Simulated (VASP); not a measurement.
# LaTe (Fm-3m) in VASP: a series of runs

Runs on LaTe. Level: r2SCAN. Tasks: single point, relaxation of cell and atoms.

Everything below comes from runs of VASP 6.6.1. Logs are shortened: lines on timing, memory, paths and dates and some standing lists are left out, and cuts for length are marked.

## 1. The cell of the first run

Symmetry: Fm-3m, No. 225, cubic system. The conventional cell has a = 6.464 Å, b = 6.464 Å, c = 6.464 Å, α = 90.00°, β = 90.00°, γ = 90.00°. Within 4.3 Å of La (site symmetry m-3m) lie 6 Te at 3.23 Å. Within 4.3 Å of Te (site symmetry m-3m) lie 6 La at 3.23 Å.

## 2. Single point, r2SCAN

The input, POSCAR:

```
LaTe
1.0
    0.0000000000      3.2317941414      3.2317941414
    3.2317941414      0.0000000000      3.2317941414
    3.2317941414      3.2317941414      0.0000000000
La Te
1 1
Direct
    0.0000000000      0.0000000000      0.0000000000
    0.5000000000      0.5000000000      0.5000000000
```

The input, INCAR.step1:

```
PREC = Accurate
ENCUT = 520
ISMEAR = -1
SIGMA = 0.02
LREAL = F
LASPH = T
NELM = 60
NBANDS = 16
GGA = PE
ALGO = Normal
EDIFF = 1E-4
LWAVE = T
LCHARG = F
```

The input, INCAR.step2:

```
PREC = Accurate
ENCUT = 520
EDIFF = 1E-6
ISMEAR = -1
SIGMA = 0.02
LREAL = F
LASPH = T
NELM = 60
ALGO = Normal
ISIF = 2
LWAVE = F
LCHARG = T
METAGGA = R2SCAN
LMIXTAU = T
LELF = T
LVHAR = T
NBANDS = 16
ISTART = 1
```

The input, KPOINTS:

```
Automatic mesh
0
Gamma
  5 5 5
```

Potentials or basis: VASP PAW PBE potentials, release 64 (La, Te).

Command:

```console
> cat potpaw_PBE.64/La/POTCAR potpaw_PBE.64/Te/POTCAR > POTCAR
> cp INCAR.step1 INCAR
> mpirun -np 1 vasp_std > vasp.out
> cp INCAR.step2 INCAR
> mpirun -np 1 vasp_std > vasp.out
```

OUTCAR:

```text
PREC = Accurate
   ENCUT = 520
   EDIFF = 1E-6
   ISMEAR = -1
   LREAL = F
   LASPH = T
   NELM = 60
   ISIF = 2
   METAGGA = R2SCAN
   ISTART = 1

 ion  position               nearest neighbor table
   1  0.000  0.000  0.000-   2 3.23   2 3.23   2 3.23   2 3.23   2 3.23   2 3.23
   2  0.500  0.500  0.500-   1 3.23   1 3.23   1 3.23   1 3.23   1 3.23   1 3.23

  LATTYP: Found a face centered cubic cell.
 ALAT       =     6.4635882828

  Lattice vectors:

 A1 = (   0.0000000000,   3.2317941414,   3.2317941414)
 A2 = (   3.2317941414,   0.0000000000,   3.2317941414)
 A3 = (   3.2317941414,   3.2317941414,   0.0000000000)

Analysis of symmetry for initial positions (statically):
=====================================================================
 Subroutine PRICEL returns:
 Original cell was already a primitive cell.

 Routine SETGRP: Setting up the symmetry group for a
 face centered cubic supercell.

 Subroutine GETGRP returns: Found 48 space group operations
 (whereof 48 operations were pure point group operations)
 out of a pool of 48 trial point group operations.

The static configuration has the point symmetry O_h .

Analysis of symmetry for dynamics (positions and initial velocities):
=====================================================================
 Subroutine PRICEL returns:
 Original cell was already a primitive cell.

 Routine SETGRP: Setting up the symmetry group for a
 face centered cubic supercell.

 Subroutine GETGRP returns: Found 48 space group operations
 (whereof 48 operations were pure point group operations)
 out of a pool of 48 trial point group operations.

The dynamic configuration has the point symmetry O_h .

 Subroutine INISYM returns: Found 48 space group operations
 (whereof 48 operations are pure point group operations),
 and found     1 'primitive' translations

----------------------------------------------------------------------------------------

                                     Primitive cell

  volume of cell :      67.5089

  direct lattice vectors                    reciprocal lattice vectors
     0.000000000  3.231794141  3.231794141    -0.154712825  0.154712825  0.154712825
     3.231794141  0.000000000  3.231794141     0.154712825 -0.154712825  0.154712825
     3.231794141  3.231794141  0.000000000     0.154712825  0.154712825 -0.154712825

  length of vectors
     4.570447106  4.570447106  4.570447106     0.267970473  0.267970473  0.267970473

[... 64 lines left out ...]
   NELM   =     60;   NELMIN=  2; NELMDL=  0     # of ELM steps
   EDIFF  = 0.1E-05   stopping-criterion for ELM
   LREAL  =      F    real-space projection
   EDIFFG = 0.1E-04   stopping-criterion for IOM
   NSW    =      0    number of steps for IOM
   IBRION =     -1    ionic relax: 0-MD 1-quasi-New 2-CG
   NFREE  =      0    steps in history (QN), initial steepest desc. (CG)
   ISIF   =      2    stress and relaxation
   ISYM   =      2    0-nonsym 1-usesym 2-fastsym
   POTIM  = 0.5000    time-step for ionic-motion
   TEBEG  =    0.0;   TEEND  =   0.0 temperature during run
   PSTRESS=    0.0 pullay stress
   NELECT =      17.0000    total number of electrons
   NUPDOWN=      -1.0000    fix difference up-down
   EMIN   =  10.00;   EMAX   =-10.00  energy-range for DOS
   EFERMI =   0.00;   METHOD = LEGACY
   ISMEAR =    -1;   SIGMA  =   0.02  broadening in eV -4-tet -1-fermi 0-gaus
   EFERMI_NEDOS =   21; number of points for ismear=-14 and -15
   IALGO  =     38    algorithm
   IMIX   =      4    mixing-type and parameters
     AMIX     =   0.40;   BMIX     =  1.00
     AMIX_MAG =   1.60;   BMIX_MAG =  1.00
  volume/ion in A,a.u.               =      33.75       227.79
  Fermi-wavevector in a.u.,A,eV,Ry     =   1.033802  1.953603 14.541185  1.068747
  Thomas-Fermi vector in A             =   2.168067
   LORBIT       =      0    0 simple, 1 ext, 2 COOP (PROOUT), +10 PAW based schemes
   METAGGA = R2SCAN    functional components
   LHFCALC =     F    Hartree Fock is set to
   AEXX    =    0.0000 exact exchange contribution
   IVDW    =     0    specifies the selected vdW correction
   LEPSILON=     F    determine dielectric tensor
   LRPA    =     F    only Hartree local field effects (RPA)
 non-spin polarized calculation
  energy-cutoff  :      520.00
  volume of cell :       67.51
 maximum number of plane-waves:      1849
 NGX is ok and might be reduce to    36
   NGX = 17   NGY = 17   NGZ = 17

 number of electron      16.9999999 magnetization

 Free energy of the ion-electron system (eV)
  ---------------------------------------------------
  ext. energy  EPLUGINS =         0.00000000
  ---------------------------------------------------
  free energy    TOTEN  =       -58.84109750 eV

  energy without entropy =      -58.83534769  energy(sigma->0) =      -58.83822259

 E-fermi :   8.4784     XC(G=0):  -9.9471

 val. band max:        8.4184753091   @ k =   0.0000   0.0000   0.0000
 cond. band min:       8.4801099734   @ k =  -0.4000   0.4000   0.2000
 fundamental gap:      0.0616346643
 Fermi energy:         8.4783884281

 k-point     1 :       0.0000    0.0000    0.0000
  band No.  band energies     occupation
      1     -26.4348      2.00000
      2      -9.6695      2.00000
      3      -9.6695      2.00000
      4      -9.6695      2.00000
      5      -4.5225      2.00000
      6       5.7539      2.00000
[... 167 lines left out ...]
      3      -9.8249      2.00000
      4      -9.7609      2.00000
      5      -3.8423      2.00000
      6       3.8379      2.00000
[... 8 lines left out ...]
     15      10.0630      0.00000
     16      10.4409      0.00000

------------------------ aborting loop because EDIFF is reached ----------------------------------------

  FORCE on cell =-STRESS in cart. coord.  units (eV):
  Direction    XX          YY          ZZ          XY          YZ          ZX
  --------------------------------------------------------------------------------------
  -------------------------------------------------------------------------------------
  Total        0.3091845      0.3091845      0.3091845      0.0000000      0.0000000      0.0000000
  in kB        7.3378232      7.3378232      7.3378232      0.0000000      0.0000000      0.0000000
  external PRESSURE =       7.3378232 kB  Pullay stress =       0.0000000 kB

 VOLUME and BASIS-vectors are now :
 -----------------------------------------------------------------------------
  energy-cutoff  :      520.00
  volume of cell :       67.51
      direct lattice vectors                 reciprocal lattice vectors
     0.000000000  3.231794141  3.231794141    -0.154712825  0.154712825  0.154712825
     3.231794141  0.000000000  3.231794141     0.154712825 -0.154712825  0.154712825
     3.231794141  3.231794141  0.000000000     0.154712825  0.154712825 -0.154712825

 POSITION                                       TOTAL-FORCE (eV/Angst)
 -----------------------------------------------------------------------------------
      0.00000      0.00000      0.00000         0.000000     -0.000000      0.000000
      3.23179      3.23179      3.23179        -0.000000      0.000000     -0.000000
 -----------------------------------------------------------------------------------
    total drift:                                0.000000      0.000000      0.000000

  FREE ENERGIE OF THE ION-ELECTRON SYSTEM (eV)
  ---------------------------------------------------
  free  energy   TOTEN  =       -58.8410974969 eV

  energy  without entropy=      -58.8353476885  energy(sigma->0) =      -58.83822259
```

Wall time 1.9 min (1 thread of Intel Xeon 8259CL, shared host); peak memory 0.23 GiB.

Results:

```
Free energy            : -58.8411 eV
Pressure               : 0.7 GPa
Band gap on the k mesh : zero (an odd number of electrons rules out a gap without spin polarisation)
```

Levels at points of the mesh, in eV from the Fermi level:
```csv
k point,band 6,band 7,band 8,band 9,band 10,band 11
"(0.00, 0.00, 0.00)",-2.72,-2.72,-2.72,-0.06,-0.06,-0.06
```

Caveat: the PAW data sets were made with another functional, which shifts forces and pressure a little; spin-orbit coupling is left out, which moves the levels of the heavy elements.

## 3. Single point, r2SCAN

POSCAR is that of step 2.

The input, INCAR.step1:

```
SYSTEM = LaTe
PREC     = Accurate       ! precision mode
ENCUT    = 520            ! plane-wave cutoff, eV
ISMEAR   = -1             ! smearing method
SIGMA    = 0.02           ! smearing width, eV
LREAL    = .FALSE.        ! projectors in reciprocal space
LASPH    = .TRUE.         ! aspherical terms in the spheres
NELM     = 100            ! most SCF steps
NBANDS   = 16             ! bands
GGA      = PE             ! functional
ALGO     = Normal         ! electronic algorithm
EDIFF    = 1E-4           ! SCF threshold, eV
LWAVE    = .TRUE.         ! write WAVECAR
LCHARG   = .FALSE.        ! write CHGCAR
```

The input, INCAR.step2:

```
SYSTEM = LaTe
PREC     = Accurate       ! precision mode
ENCUT    = 520            ! plane-wave cutoff, eV
EDIFF    = 1E-6           ! SCF threshold, eV
ISMEAR   = -1             ! smearing method
SIGMA    = 0.02           ! smearing width, eV
LREAL    = .FALSE.        ! projectors in reciprocal space
LASPH    = .TRUE.         ! aspherical terms in the spheres
NELM     = 100            ! most SCF steps
ALGO     = Normal         ! electronic algorithm
ISIF     = 2              ! what is computed and relaxed
LWAVE    = .FALSE.        ! write WAVECAR
LCHARG   = .FALSE.        ! write CHGCAR
METAGGA  = R2SCAN         ! meta-GGA
LMIXTAU  = .TRUE.       
NBANDS   = 16             ! bands
ISTART   = 1
```

The input, KPOINTS:

```
Automatic mesh
0
G
  7 7 7
  0 0 0
```

Potentials or basis: VASP PAW PBE potentials, release 64 (La, Te).

Command:

```console
> cat potpaw_PBE.64/La/POTCAR potpaw_PBE.64/Te/POTCAR > POTCAR
> cp INCAR.step1 INCAR
> mpirun -np 1 vasp_std > vasp.out
> cp INCAR.step2 INCAR
> mpirun -np 1 vasp_std > vasp.out
```

OUTCAR:

```text
SYSTEM = LaTe
   PREC = Accurate
   ENCUT = 520
   EDIFF = 1E-6
   ISMEAR = -1
   LREAL = .FALSE.
   LASPH = .TRUE.
   NELM = 100
   ISIF = 2
   METAGGA = R2SCAN
   ISTART = 1

 ion  position               nearest neighbor table
   1  0.000  0.000  0.000-   2 3.23   2 3.23   2 3.23   2 3.23   2 3.23   2 3.23
   2  0.500  0.500  0.500-   1 3.23   1 3.23   1 3.23   1 3.23   1 3.23   1 3.23

  LATTYP: Found a face centered cubic cell.
 ALAT       =     6.4635882828

  Lattice vectors:

 A1 = (   0.0000000000,   3.2317941414,   3.2317941414)
 A2 = (   3.2317941414,   0.0000000000,   3.2317941414)
 A3 = (   3.2317941414,   3.2317941414,   0.0000000000)

Analysis of symmetry for initial positions (statically):
=====================================================================
 Subroutine PRICEL returns:
 Original cell was already a primitive cell.

 Routine SETGRP: Setting up the symmetry group for a
 face centered cubic supercell.

 Subroutine GETGRP returns: Found 48 space group operations
[... 156 lines left out ...]
  free energy    TOTEN  =       -58.82840645 eV

  energy without entropy =      -58.82554757  energy(sigma->0) =      -58.82697701

 E-fermi :   8.5625     XC(G=0):  -9.9466

 val. band max:        8.4903030149   @ k =   0.1429   0.0000   0.0000
 cond. band min:       8.5778677770   @ k =   0.4286   0.1429   0.0000
 fundamental gap:      0.0875647620
 Fermi energy:         8.5624530358

 k-point     1 :       0.0000    0.0000    0.0000
  band No.  band energies     occupation
      1     -26.4320      2.00000
      2      -9.6668      2.00000
      3      -9.6668      2.00000
      4      -9.6667      2.00000
      5      -4.5214      2.00000
      6       5.7549      2.00000
[... 357 lines left out ...]
      3      -9.8712      2.00000
      4      -9.7683      2.00000
      5      -3.8556      2.00000
      6       3.9494      2.00000
[... 8 lines left out ...]
     15      10.0689      0.00000
     16      10.4315      0.00000

------------------------ aborting loop because EDIFF is reached ----------------------------------------

  FORCE on cell =-STRESS in cart. coord.  units (eV):
  Direction    XX          YY          ZZ          XY          YZ          ZX
  --------------------------------------------------------------------------------------
  -------------------------------------------------------------------------------------
  Total        0.3238283      0.3238283      0.3238283      0.0000000      0.0000000      0.0000000
  in kB        7.6853606      7.6853606      7.6853606      0.0000000      0.0000000      0.0000000
  external PRESSURE =       7.6853606 kB  Pullay stress =       0.0000000 kB

 VOLUME and BASIS-vectors are now :
 -----------------------------------------------------------------------------
  energy-cutoff  :      520.00
  volume of cell :       67.51
      direct lattice vectors                 reciprocal lattice vectors
     0.000000000  3.231794141  3.231794141    -0.154712825  0.154712825  0.154712825
     3.231794141  0.000000000  3.231794141     0.154712825 -0.154712825  0.154712825
     3.231794141  3.231794141  0.000000000     0.154712825  0.154712825 -0.154712825

 POSITION                                       TOTAL-FORCE (eV/Angst)
 -----------------------------------------------------------------------------------
      0.00000      0.00000      0.00000         0.000000      0.000000      0.000000
      3.23179      3.23179      3.23179         0.000000      0.000000     -0.000000
 -----------------------------------------------------------------------------------
    total drift:                                0.000000      0.000000     -0.000000

  FREE ENERGIE OF THE ION-ELECTRON SYSTEM (eV)
  ---------------------------------------------------
  free  energy   TOTEN  =       -58.8284064499 eV

  energy  without entropy=      -58.8255475691  energy(sigma->0) =      -58.82697701
```

Run time: 2.8 min. Hardware: 1 thread of Intel Xeon 8259CL, shared host; peak memory 0.23 GiB.

Results:

```yaml
Free_energy: -58.8284 eV
Pressure: 0.8 GPa
Band_gap_on_the_k_mesh: zero (an odd number of electrons rules out a gap without spin polarisation)
```

Caveat: the PAW data sets were made with another functional, which shifts forces and pressure a little; spin-orbit coupling is left out, which moves the levels of the heavy elements.

## 4. Relaxation of cell and atoms, r2SCAN

This run uses another cell than the first one, of 33.32 Å³/atom.

The input, POSCAR:

```
LaTe
1.0
    0.0000000000      3.2180000000      3.2180000000
    3.2180000000      0.0000000000      3.2180000000
    3.2180000000      3.2180000000      0.0000000000
La Te
1 1
Direct
    0.0000000000      0.0000000000      0.0000000000
    0.5000000000      0.5000000000      0.5000000000
```

The input, INCAR.step1:

```
SYSTEM = LaTe
PREC = Accurate
ENCUT = 600
ISMEAR = -1
SIGMA = 0.02
LREAL = .False.
LASPH = .True.
NELM = 60
GGA = PE
ALGO = Normal
EDIFF = 1E-4
LWAVE = .True.
LCHARG = .False.
```

The input, INCAR.step2:

```
SYSTEM = LaTe
PREC = Accurate
ENCUT = 600
EDIFF = 1E-6
ISMEAR = -1
SIGMA = 0.02
LREAL = .False.
LASPH = .True.
NELM = 60
ALGO = Normal
ISIF = 3
LWAVE = .False.
LCHARG = .False.
METAGGA = R2SCAN
LMIXTAU = .True.
IBRION = 2
NSW = 60
EDIFFG = -0.01
ISTART = 1
```

The input, KPOINTS:

```
regular mesh
0
Gamma
  5 5 5
  0 0 0
```

Command:

```console
> cat potpaw_PBE.64/La/POTCAR potpaw_PBE.64/Te/POTCAR > POTCAR
> cp INCAR.step1 INCAR
> mpirun -np 1 vasp_std > vasp.out
> cp INCAR.step2 INCAR
> mpirun -np 1 vasp_std > vasp.out
```

It took 7.2 min on 1 thread of Intel Xeon 8259CL, shared host; peak memory 0.24 GiB.

It converged, with:

- Free energy: -58.8437 eV
- Relaxed volume: 34.16 Å³/atom
- Relaxed cell: a = 4.589 Å, b = 4.589 Å, c = 4.589 Å, α = 60.00°, β = 60.00°, γ = 60.00°
- Space group after relaxing (to 0.1 Å): Fm-3m (No. 225)
- Energy gained by relaxing: 4.0 meV/atom
- Ionic steps: 5
- Pressure after relaxing: 0.0 GPa
- Band gap on the k mesh: zero (an odd number of electrons rules out a gap without spin polarisation)

The path:
| step | energy change (eV) | largest force (eV/Å) | pressure (GPa) | volume (Å³) |
| --- | --- | --- | --- | --- |
| 1 | 0.0000 | 0.0000 | 1.55 | 66.65 |
| 2 | -0.0026 | 0.0000 | -1.18 | 69.80 |
| 3 | -0.0080 | 0.0000 | 0.06 | 68.35 |
| 4 | -0.0080 | 0.0000 | -0.06 | 68.42 |
| 5 | -0.0080 | 0.0000 | 0.04 | 68.31 |

Final structure:
```
La Te
1.0
     0.00000    3.24459    3.24459
     3.24459    0.00000    3.24459
     3.24459    3.24459    0.00000
La Te
1 1
Direct
  0.00000 0.00000 0.00000
  0.50000 0.50000 0.50000
```

Levels at points of the mesh, in eV from the Fermi level:
```
           k point  band 5  band 6  band 7  band 8  band 9  band 10  band 11  band 12
(0.00, 0.00, 0.00)  -12.97   -2.73   -2.73   -2.73   -0.05    -0.05    -0.05     0.58
```

Caveat: the PAW data sets were made with another functional, which shifts forces and pressure a little; spin-orbit coupling is left out, which moves the levels of the heavy elements.

## 5. The runs side by side

```csv
task,cell,k mesh,cutoff (eV),gap on the mesh (eV),pressure (GPa)
single point,"a = 4.570 Å, angles 60.0°, 2 atoms",5 × 5 × 5,520,none,0.7
single point,"a = 4.570 Å, angles 60.0°, 2 atoms",7 × 7 × 7,520,none,0.8
relaxation of cell and atoms,"relaxed from a = 4.551 Å, angles 60.0°, 2 atoms",5 × 5 × 5,600,none,0.0
```

Alike in all rows: level r2SCAN; potentials or basis VASP PAW PBE potentials, release 64 (La, Te); no spin polarisation; smearing fermi-dirac 0.02 eV.

Caveats: the PAW data sets were made with another functional, which shifts forces and pressure a little; spin-orbit coupling is left out, which moves the levels of the heavy elements.

Absolute energies hang on the potentials; compare differences alone.
